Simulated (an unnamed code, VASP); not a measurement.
## MoS2 in two plane-wave programs

Aim: how closely do two programs agree when they are given the same cell, functional and k mesh? The cell is taken from a series of runs on this material, whose earlier steps may have relaxed, scaled, displaced or heated it; both programs get it as it stands.

Calculated with the unnamed code; plane waves, with VASP 6.6.1 beside it; PBE.

## (1) Starting point

Symmetry: P6_3/mmc, No. 194, hexagonal system. The conventional cell has a = 3.042 Å, b = 3.042 Å, c = 11.831 Å, α = 90.00°, β = 90.00°, γ = 120.00°. Nearest to Mo lie 6 S at 2.37 Å. Nearest to S lie 3 Mo at 2.37 Å. Farther neighbours and most contacts between anions are not listed.

## (2) the unnamed code: single point, PBE, pair 1

The unnamed code runs on its default PAW (the set named soft_2) files.

A single point takes one fixed geometry, so differences don't come from the geometry; what else differs is listed under the comparison.

input.yaml

```yaml
crystal:
  lattice:
    - [3.04224, 0.0, 0.0]
    - [-1.52112, 2.6346571244, 0.0]
    - [0.0, 0.0, 11.83104]
  atoms:
    - { symbol: Mo, position: [0.3333333333, 0.6666666667, 0.25] }
    - { symbol: Mo, position: [0.6666666667, 0.3333333333, 0.75] }
    - { symbol: S, position: [0.3333333333, 0.6666666667, 0.6150121061] }
    - { symbol: S, position: [0.6666666667, 0.3333333333, 0.1150121061] }
    - { symbol: S, position: [0.3333333333, 0.6666666667, 0.8849878939] }
    - { symbol: S, position: [0.6666666667, 0.3333333333, 0.3849878939] }
kpoints:
  mp_grid: { grid: [12, 12, 2] }
  band_path:
    path:
      - [0.0, 0.0, 0.0]
      - [0.5, 0.0, 0.0]
      - [0.33333333, 0.33333333, 0.0]
      - [0.0, 0.0, 0.5]
      - [0.5, 0.0, 0.5]
      - [0.33333333, 0.33333333, 0.5]
      - [0.1666666667, 0.1666666667, 0.0]
    npoints: 1
hamiltonian:
  xc: pbe
scf:
  occupations: { method: fermi_dirac, width: 0.02 }
  n_extra_bands: 6
output:
  eigenvalues: true
  write_density: true
  write_potential: true
  elf: true
  volumetric_format: npy
```

Launch:

```sh
dft run input.yaml --threads 3 --pin off --max-ram 92160MiB --backend cuda --events-out ev --progress --plain --runs-dir out --devices 1 --max-vram 13GiB
```

Numbers of over 12 decimals in the logs are rounded to 6 here.

The program printed:

```text
scf.n_extra_bands = 6 over 26 filled bands (N_el = 52.0): the run solves 32 bands
GPUs: using 1 of 1 available (devices: 1).
Engine: dft, x86_64-unknown-linux-gnu
Pseudopotentials: kind: paw
Pseudopotential: Mo, paw, valence charge 14, recommended cutoff 420 eV (normal), Mo.paw
Pseudopotential: S, paw, valence charge 6, recommended cutoff 420 eV (normal), S.paw
Functional definition: PBE
  parameter kappa = 0.804
  parameter beta = 0.066725
  exchange = pbe_x(kappa = kappa, mu = beta*pi^2/3)
  correlation = pbe_c(beta = beta)
device memory: the entry about to start is reckoned to put 2.5 GiB on a device that reports 27.0 GiB free (of which the cap on the GPU budget leaves the run 13.0 GiB)
GPU FFT provider: cuFFT
GPU libraries: cuBLAS 13.8.2, cuFFT 12.4.0, cuSOLVER 12.3.4
Crystal: 6 atoms, lattice volume = 94.829 Å³
Basis set: ecut = 420 eV, 1839 PW (Γ)
Bands: 32, of which v1, the nominal top of the filled ones, is band 26 counted from 1 (25 counted from 0)
Symmetry: 24 space group operations
Space group: P63/mmc (ITA 194), of the structure as read, at distance tolerance 4.6e-5 Å
k-points: 38 of 288
Non-local potential: Mo, projectors of the file, l = 0: 3, l = 1: 2, l = 2: 2, l = 3: 1
Non-local potential: S, projectors of the file, l = 0: 2, l = 1: 2, l = 2: 2
PAW form: soft (Blöchl's): semilocal exchange-correlation on the pseudo side does not see the compensation charge
PAW one-centre angular grid: Mo, 590 points (default); XC on 64 Gauss nodes
PAW one-centre angular grid: S, 110 points (default); XC on 64 Gauss nodes
Initial density: superposition of atomic densities (neutral atoms: chi_scale 0, normalization atom), corrected by the library's trained network
Initial wavefunctions: pseudopotential atomic-orbital guess
GPU buffer pool allocated for 46080 grid points (all kernels)
GPU transforms: local potential and band sums: pruned to the plane-wave sphere, on 24×24×80
Functional: x = pbe(κ = 0.804, μ = 0.219515), c = pbe(β = 0.066725)
SCF iter   1: F=—  HF=-13524.947171 eV  |F-HF|=—  |Δ(HF+E_count)|=         —  Δρ=6.64e-3  dr2=2.15e-2  ethr=1.77e-3  ⟨swp⟩=7.8  Hψ=5543  notcnv=0
preconditioner: auto → Resta (q_TF=auto, 2.468 Å⁻¹)  ε∞=8.9  [insulator: Δε(μ)=0.644 eV  Ē_g=8.149 eV  σ=0.020 eV  W_gap=1.00  n_scr=26 (ndim 8)  ℏωp=22.9 eV  f_vac=0.001  D(μ)=0.00/eV (n_scr^D=0)  ε∞_Penn≈8.9]
SCF iter   2: F=—  HF=-13524.953822 eV  |F-HF|=—  |Δ(HF+E_count)|=   6.65e-3  Δρ=3.74e-3  dr2=5.28e-3  ethr=4.14e-5  ⟨swp⟩=2.0  Hψ=2374  notcnv=0  defer=19
SCF iter   3: F=—  HF=-13524.958248 eV  |F-HF|=—  |Δ(HF+E_count)|=   4.43e-3  Δρ=3.87e-4  dr2=1.43e-4  ethr=1.01e-5  ⟨swp⟩=2.1  Hψ=1929  notcnv=0  defer=19
SCF iter   4: F=—  HF=-13524.958298 eV  |F-HF|=—  |Δ(HF+E_count)|=   4.98e-5  Δρ=8.42e-5  dr2=7.49e-6  ethr=2.76e-7  ⟨swp⟩=2.4  Hψ=1922  notcnv=0  defer=19
SCF iter   5: F=—  HF=-13524.958312 eV  |F-HF|=—  |Δ(HF+E_count)|=   1.36e-5  Δρ=1.50e-5  dr2=2.21e-7  ethr=1.44e-8  ⟨swp⟩=2.0  Hψ=1757  notcnv=0  defer=19
SCF iter   6: F=-13524.958312 eV  HF=-13524.958312 eV  |F-HF|=4.28e-9  |Δ(HF+E_count)|=   1.59e-7  Δρ=3.16e-6  dr2=8.92e-9  ethr=1.92e-10  ⟨swp⟩=4.9  Hψ=3516  notcnv=0
SCF 1 converged in 6 iterations: F = -13524.958312 eV  dr2 = 8.92e-9
  greatest PAW one-centre occupation: 0.998 electrons in one spin orbital (limit 2), on the Mo atom at site 1 (counted from 0), in its partial waves of l = 0
device memory: the entry about to start is reckoned to put 1.5 GiB on a device that reports 27.1 GiB free (of which the cap on the GPU budget leaves the run 13.0 GiB)
NSCF: frozen V_eff on 7 k-points
SCF converged after 6 iterations
Free energy (F): -13524.958312 eV
Harris-Foulkes:  -13524.958312 eV  (|F-HF|=4.28e-9)
Internal energy: -13524.958312 eV  (E = F + TS)
E sigma→0 (E₀):  -13524.958312 eV
Fermi energy:    13.236710 eV
--- Per-component energies (eV) ---
  E_band       = -209.520231
  E_kinetic    = 1324.099901
  E_local      = -3481.871026  (includes V_loc(G=0)·N_el)
  E_nonlocal   = 399.300684
  E_hartree    = 1336.444227
  E_xc         = -761.671494
  E_vxc        = -816.385607  (∫ρ·V_xc dr)
  E_paw        = -8803.751625  (= ΣΔE_a)
  E_vpaw       = -307.550249  (= ΣTr[D̂ρ^β])
  E_aug_tail   = 0.000076  (compensation charges beyond the density's cutoff)
  E_ewald      = -3537.509056
  E_smearing   = -0.000000  (= −TS)
  E_closure    = 0.000000  (closes the sum)
  Σ components = -13524.958312   (vs F -13524.958312, Δ=0.00e0)
--- Band table (eV; the first three rows and the last of 38) ---
  k-point 0: bands = [... 22 lower, 11.1407, 11.2154, 11.9286, 12.9307, 15.3719, 15.3719, 15.3899, 15.3899, ... 2 higher]
  k-point 1: bands = [... 22 lower, 11.0976, 11.0976, 12.6394, 12.6394, 15.3602, 15.3602, 15.3602, 15.3602, ... 2 higher]
  k-point 2: bands = [... 22 lower, 11.1217, 11.2652, 12.0997, 12.7061, 15.2138, 15.2334, 15.2682, 15.2865, ... 2 higher]
  k-point 37: bands = [... 22 lower, 9.7841, 9.7841, 12.2636, 12.2636, 14.5456, 14.5456, 14.9966, 14.9966, ... 2 higher]
```

The job ended after 7.5 s (1 × NVIDIA H100 80GB HBM3 (shared by up to 6 runs) with 3 threads of AMD EPYC 7R13 (Zen 3), shared host; peak memory 0.94 GiB).

## (3) VASP: single point, PBE, pair 1

The same cell, functional, mesh and smearing now go to VASP, with its own data sets.

Lines of VASP's logs that name or quote its potential files are left out.

INCAR

```
SYSTEM = MoS2
PREC = Accurate
ENCUT = 400
EDIFF = 1E-06
NELM = 120
ISMEAR = -1
SIGMA = 0.02
LREAL = .FALSE.
ALGO = Normal
GGA = PE
NBANDS = 32
LASPH = .TRUE.
LORBIT = 11
LWAVE = .FALSE.
LCHARG = .FALSE.
ISIF = 2
GGA_COMPAT = .FALSE.
EFERMI = MIDGAP
KPAR = 2
```

POSCAR

```
MoS2
1.0
    3.0422400000      0.0000000000      0.0000000000
   -1.5211200000      2.6346571244      0.0000000000
    0.0000000000      0.0000000000     11.8310400000
Mo S
2 4
Direct
    0.3333333334      0.6666666668      0.2500000000
    0.6666666668      0.3333333334      0.7500000000
    0.3333333334      0.6666666668      0.6150121061
    0.6666666668      0.3333333334      0.1150121061
    0.3333333334      0.6666666668      0.8849878939
    0.6666666668      0.3333333334      0.3849878939
```

KPOINTS

```
Automatic mesh
0
Gamma
12 12 2
0 0 0
```

The projector-augmented-wave data sets are Mo_sv and S (PBE family, release 64).

Launch:

```sh
mpirun -np 2 vasp_std
```

The program printed:

```text
[banner, memory and clock lines left out]
running    2 mpi-ranks, on    1 nodes
 distrk:  each k-point on    1 cores,    2 groups
 distr:  one band on    1 cores,    1 groups

 POSCAR found type information on POSCAR MoS
 POSCAR found :  2 types and       6 ions
 LDA part: xc-table for (Slater+PW92), standard interpolation
 POSCAR, INCAR and KPOINTS ok, starting setup
 FFT: planning ... GRIDC
 FFT: planning ... GRID_SOFT
 FFT: planning ... GRID
 WAVECAR not read
 entering main loop
       N       E                     dE             d eps       ncg     rms          rms(c)
DAV:   1     0.393008736483E+03    0.39301E+03   -0.26325E+04  2712   0.128E+03
DAV:   2    -0.259749142623E+02   -0.41898E+03   -0.40788E+03  3040   0.364E+02
DAV:   3    -0.452179143664E+02   -0.19243E+02   -0.19096E+02  3080   0.706E+01
DAV:   4    -0.455841960296E+02   -0.36628E+00   -0.36546E+00  2992   0.992E+00
DAV:   5    -0.455933670504E+02   -0.91710E-02   -0.91655E-02  3056   0.140E+00    0.386E+01
DAV:   6    -0.436533558923E+02    0.19400E+01   -0.15116E+01  2688   0.223E+01    0.141E+01
DAV:   7    -0.434231968391E+02    0.23016E+00   -0.84545E+00  2688   0.147E+01    0.900E+00
DAV:   8    -0.430178475564E+02    0.40535E+00   -0.16939E+00  2944   0.739E+00    0.357E+00
DAV:   9    -0.430366702297E+02   -0.18823E-01   -0.17633E-01  3144   0.196E+00    0.164E+00
DAV:  10    -0.430238640979E+02    0.12806E-01   -0.76271E-02  2928   0.157E+00    0.279E-01
DAV:  11    -0.430240352548E+02   -0.17116E-03   -0.38721E-03  3008   0.334E-01    0.203E-01
DAV:  12    -0.430239682473E+02    0.67007E-04   -0.30507E-04  2888   0.884E-02    0.114E-01
DAV:  13    -0.430239594640E+02    0.87833E-05   -0.22907E-04  3064   0.786E-02    0.304E-02
DAV:  14    -0.430239600037E+02   -0.53967E-06   -0.23873E-05  2904   0.283E-02    0.310E-02
DAV:  15    -0.430239597764E+02    0.22731E-06   -0.18878E-06  2224   0.834E-03
   1 F= -.43023960E+02 E0= -.43023960E+02  d E =-.698004E-09
```

OUTCAR, selected parts (step 3):

```text
ion  position               nearest neighbor table
   1  0.333  0.667  0.250-   4 2.37   6 2.37   4 2.37   6 2.37   4 2.37   6 2.37
   2  0.667  0.333  0.750-   3 2.37   5 2.37   3 2.37   5 2.37   3 2.37   5 2.37
   3  0.333  0.667  0.615-   2 2.37   2 2.37   2 2.37
   4  0.667  0.333  0.115-   1 2.37   1 2.37   1 2.37
   5  0.333  0.667  0.885-   2 2.37   2 2.37   2 2.37
   6  0.667  0.333  0.385-   1 2.37   1 2.37   1 2.37

  LATTYP: Found a hexagonal cell.
 ALAT       =     3.0422400000
 C/A-ratio  =     3.8889239508

 Subroutine GETGRP returns: Found 24 space group operations
 (whereof 12 operations were pure point group operations)

The static configuration has the point symmetry D_3d.
 The point group associated with its full space group is D_6h.

 Found     38 irreducible k-points:

   k-points           NKPTS =     38   k-points in BZ     NKDIM =     38   number of bands    NBANDS=     32

   dimension x,y,z NGX =    20 NGY =   20 NGZ =   80
   dimension x,y,z NGXF=    40 NGYF=   40 NGZF=  160

   ENCUT  =  400.0 eV  29.40 Ry    5.42 a.u.   4.96  4.96 19.29*2*pi/ulx,y,z

   NELECT =      52.0000    total number of electrons

 k-points in reciprocal lattice and weights: Automatic mesh
   0.00000000  0.00000000  0.00000000       0.003
   0.08333333  0.00000000  0.00000000       0.021
   0.16666667  0.00000000  0.00000000       0.021
   0.25000000 -0.00000000  0.00000000       0.021
   0.33333333 -0.00000000  0.00000000       0.021
   0.41666667 -0.00000000  0.00000000       0.021
   0.50000000 -0.00000000  0.00000000       0.010
   0.08333333  0.08333333  0.00000000       0.021
   0.16666667  0.08333333  0.00000000       0.042
[...]
0.33333333  0.25000000  0.50000000       0.042
   0.33333333  0.33333333  0.50000000       0.007

 average (electrostatic) potential at core
       1 -72.9417       2 -72.9417       3 -82.9173       4 -82.9173       5 -82.9173
       6 -82.9173

 E-fermi :   9.3868

 k-point     1 :       0.0000    0.0000    0.0000
  band No.  band energies     occupation
    ...
     22       7.3004      2.00000
     23       7.3004      2.00000
     24       7.3720      2.00000
     25       8.0712      2.00000
     26       9.0713      2.00000
     27      11.5285      0.00000
     28      11.5286      0.00000
     29      11.5442      0.00000
     30      11.5445      0.00000
     31      11.5884      0.00000
    ...

 k-point     2 :       0.0833    0.0000    0.0000
  band No.  band energies     occupation
    ...
     22       7.1090      2.00000
     23       7.2803      2.00000
     24       7.4217      2.00000
     25       8.2412      2.00000
     26       8.8469      2.00000
     27      11.3692      0.00000
     28      11.3880      0.00000
     29      11.4276      0.00000
     30      11.4480      0.00000
     31      11.4928      0.00000
    ...

 k-point     3 :       0.1667    0.0000    0.0000
  band No.  band energies     occupation
    ...
     22       6.6637      2.00000
     23       7.0724      2.00000
     24       7.4946      2.00000
     25       8.0024      2.00000
     26       8.1976      2.00000
     27      10.6646      0.00000
     28      11.0647      0.00000
     29      11.2518      0.00000
     30      11.2816      0.00000
     31      11.4757      0.00000
    ...

  Total        9.7021859      9.7021859      4.5615997      0.0000000      0.0000000      0.0000000
  in kB      163.9229176    163.9229176     77.0703371      0.0000000      0.0000000      0.0000000
  external PRESSURE =     134.9720574 kB  Pullay stress =       0.0000000 kB

  energy-cutoff  :      400.00
  volume of cell :       94.83
      direct lattice vectors                 reciprocal lattice vectors
     3.042240000  0.000000000  0.000000000     0.328705165  0.189778015  0.000000000
    -1.521120000  2.634657124  0.000000000     0.000000000  0.379556031  0.000000000
     0.000000000  0.000000000 11.831040000     0.000000000  0.000000000  0.084523423

 POSITION                                       TOTAL-FORCE (eV/Angst)
 -----------------------------------------------------------------------------------
      0.00000      1.75644      2.95776         0.000000      0.000000     -0.000000
      1.52112      0.87822      8.87328        -0.000000     -0.000000     -0.000000
      0.00000      1.75644      7.27623         0.000000     -0.000000      0.014796
      1.52112      0.87822      1.36071         0.000000      0.000000      0.014796
      0.00000      1.75644     10.47033         0.000000     -0.000000     -0.014796
      1.52112      0.87822      4.55481        -0.000000      0.000000     -0.014796
 -----------------------------------------------------------------------------------
    total drift:                               -0.000000     -0.000001      0.000000

  FREE ENERGIE OF THE ION-ELECTRON SYSTEM (eV)
  ---------------------------------------------------
  free  energy   TOTEN  =       -43.0239597764 eV

  energy  without entropy=      -43.0239597757  energy(sigma->0) =      -43.02395978

 total charge
# of ion       s       p       d       tot
------------------------------------------
    1        2.308   6.250   4.051  12.609
    2        2.308   6.250   4.051  12.609
    3        1.370   2.356   0.000   3.726
    4        1.370   2.356   0.000   3.726
    5        1.370   2.356   0.000   3.726
    6        1.370   2.356   0.000   3.726
--------------------------------------------------
tot         10.095  21.923   8.102  40.121

[... 3 further parts left out ...]
```

The run ends at a pressure of 13.50 GPa, with forces up to 0.015 eV/Å.

## (4) Differences

Known differences besides the potentials themselves: the cutoff is 420 eV in the unnamed code and 400 eV in VASP. Total energies have different zeros and are not compared.

The two programs side by side:

```csv
quantity,unnamed code,VASP,difference
gap on the k mesh (eV),0.648,0.666,-0.019
```

A gap on the mesh is an upper bound, since the band edges may lie between its points.

## (5) VASP: single point, PBE, pair 2

A single point takes one fixed geometry, so differences don't come from the geometry; what else differs is listed under the comparison. The cell compared in this pair holds 100.88 Å³, against 94.83 Å³ for the pair before.

INCAR is that of step 3.

POSCAR

```
MoS2
1.0
    3.1056200000      0.0000000000      0.0000000000
   -1.5528100000      2.6895458145      0.0000000000
    0.0000000000      0.0000000000     12.0775200000
Mo S
2 4
Direct
    0.3333333334      0.6666666668      0.2500000000
    0.6666666668      0.3333333334      0.7500000000
    0.3333333334      0.6666666668      0.6192095368
    0.6666666668      0.3333333334      0.1192095368
    0.3333333334      0.6666666668      0.8807904632
    0.6666666668      0.3333333334      0.3807904632
```

KPOINTS is that of step 3.

Launch:

```sh
mpirun -np 2 vasp_std
```

The program printed:

```text
[... set-up lines as in an earlier step ...]
 entering main loop
       N       E                     dE             d eps       ncg     rms          rms(c)
DAV:   1     0.382331877690E+03    0.38233E+03   -0.26266E+04  2768   0.127E+03
DAV:   2    -0.270933504253E+02   -0.40943E+03   -0.39841E+03  3000   0.357E+02
DAV:   3    -0.458037253950E+02   -0.18710E+02   -0.18561E+02  3120   0.690E+01
DAV:   4    -0.461700961946E+02   -0.36637E+00   -0.36536E+00  3000   0.962E+00
[...]
DAV:  13    -0.434220162787E+02   -0.15650E-05   -0.17088E-04  3232   0.671E-02    0.160E-02
DAV:  14    -0.434220174874E+02   -0.12087E-05   -0.14692E-05  2896   0.223E-02    0.216E-02
DAV:  15    -0.434220178427E+02   -0.35528E-06   -0.18352E-06  2400   0.781E-03
   1 F= -.43422018E+02 E0= -.43422018E+02  d E =-.399839E-10
```

Parts of OUTCAR (step 5):

```text
  Total        5.1778616      5.1778616      2.7884061     -0.0000000      0.0000000     -0.0000000
  in kB       82.2348662     82.2348662     44.2855030     -0.0000000      0.0000000     -0.0000000
  external PRESSURE =      69.5850785 kB  Pullay stress =       0.0000000 kB

 POSITION                                       TOTAL-FORCE (eV/Angst)
 -----------------------------------------------------------------------------------
      0.00000      1.79303      3.01938        -0.000000      0.000000     -0.000000
      1.55281      0.89652      9.05814         0.000000      0.000000     -0.000000
      0.00000      1.79303      7.47852        -0.000000      0.000000      0.008647
      1.55281      0.89652      1.43976         0.000000      0.000000      0.008647
      0.00000      1.79303     10.63776        -0.000000      0.000000     -0.008647
      1.55281      0.89652      4.59900         0.000000     -0.000000     -0.008647
 -----------------------------------------------------------------------------------
    total drift:                               -0.000000     -0.000001      0.000000

  FREE ENERGIE OF THE ION-ELECTRON SYSTEM (eV)
  ---------------------------------------------------
  free  energy   TOTEN  =       -43.4220178427 eV

  energy  without entropy=      -43.4220178426  energy(sigma->0) =      -43.42201784

[... 1 part as in an earlier step ...]

[... 2 further parts left out ...]
[key lines of the parts left out:]
E-fermi :   8.6410
```

The run ends at a pressure of 6.96 GPa, with forces up to 0.0086 eV/Å.

## (6) the unnamed code: single point, PBE, pair 2

The same cell, functional, mesh and smearing now go to the unnamed code, which takes its cutoff from its data sets.

The cell is taken from a series of runs on this material, whose earlier steps may have relaxed, scaled, displaced or heated it; both programs get it as it stands.

input.yaml, the sections that differ from step 2:

```yaml
crystal:
  lattice:
    - [3.10562, 0.0, 0.0]
    - [-1.55281, 2.6895458145, 0.0]
    - [0.0, 0.0, 12.07752]
  atoms:
    - { symbol: Mo, position: [0.3333333333, 0.6666666667, 0.25] }
    - { symbol: Mo, position: [0.6666666667, 0.3333333333, 0.75] }
    - { symbol: S, position: [0.3333333333, 0.6666666667, 0.6192095368] }
    - { symbol: S, position: [0.6666666667, 0.3333333333, 0.1192095368] }
    - { symbol: S, position: [0.3333333333, 0.6666666667, 0.8807904632] }
    - { symbol: S, position: [0.6666666667, 0.3333333333, 0.3807904632] }
# kpoints, hamiltonian, scf, output: as in step 2
```

Launch:

```sh
dft run input.yaml --threads 3 --pin off --max-ram 92160MiB --backend cuda --events-out ev --progress --plain --runs-dir out --devices 1 --max-vram 13GiB
```

The program printed:

```text
[...]
GPUs: using 1 of 1 available (devices: 1).
[...]
GPU FFT provider: cuFFT
GPU libraries: cuBLAS 13.8.2, cuFFT 12.4.0, cuSOLVER 12.3.4
Crystal: 6 atoms, lattice volume = 100.880 Å³
Basis set: ecut = 420 eV, 1973 PW (Γ)
Bands: 32, of which v1, the nominal top of the filled ones, is band 26 counted from 1 (25 counted from 0)
Symmetry: 24 space group operations
[...]
k-points: 38 of 288
[...]
--- Band table (eV; the first three rows and the last of 38) ---
  k-point 0: bands = [... 22 lower, 9.8932, 10.4604, 10.7535, 11.8661, 14.1374, 14.1374, 14.1777, 14.1777, ... 2 higher]
  k-point 1: bands = [... 22 lower, 9.8618, 9.8618, 11.5802, 11.5802, 14.1390, 14.1390, 14.1390, 14.1390, ... 2 higher]
  k-point 2: bands = [... 22 lower, 9.9219, 10.4897, 10.9136, 11.6539, 14.0247, 14.0561, 14.0685, 14.0989, ... 2 higher]
  k-point 37: bands = [... 22 lower, 8.8649, 8.8649, 11.2006, 11.2006, 13.1932, 13.1932, 14.0726, 14.0726, ... 2 higher]
[key lines of the parts left out:]
SCF converged after 6 iterations
Free energy (F): -13525.355577 eV
Fermi energy:    12.241219 eV
```

The job ended after 5.5 s (1 × NVIDIA H100 80GB HBM3 (shared by up to 6 runs) with 3 threads of AMD EPYC 7R13 (Zen 3), shared host; peak memory 0.93 GiB).

## (7) Differences

The two programs side by side:

```csv
quantity,unnamed code,VASP,difference
gap on the k mesh (eV),0.786,0.802,-0.016
```

A gap on the mesh is an upper bound, since the band edges may lie between its points.

(Continued in part 2 of 2.)

[Lines on the potential files, build, host, timing and source positions are cut from VASP's logs without a mark.]

[Logs are printed without paths, hosts, clocks, repeated set-up lines and the standing remarks that a program may print on its own settings, such as how far it seeks lower states.]

[Hosts, paths, dates, database ids (printed as entryN), source tags and the programs' standing remarks are cut or masked in the printed files.]

[VASP runs that did not converge can be left out without a line of their own.]
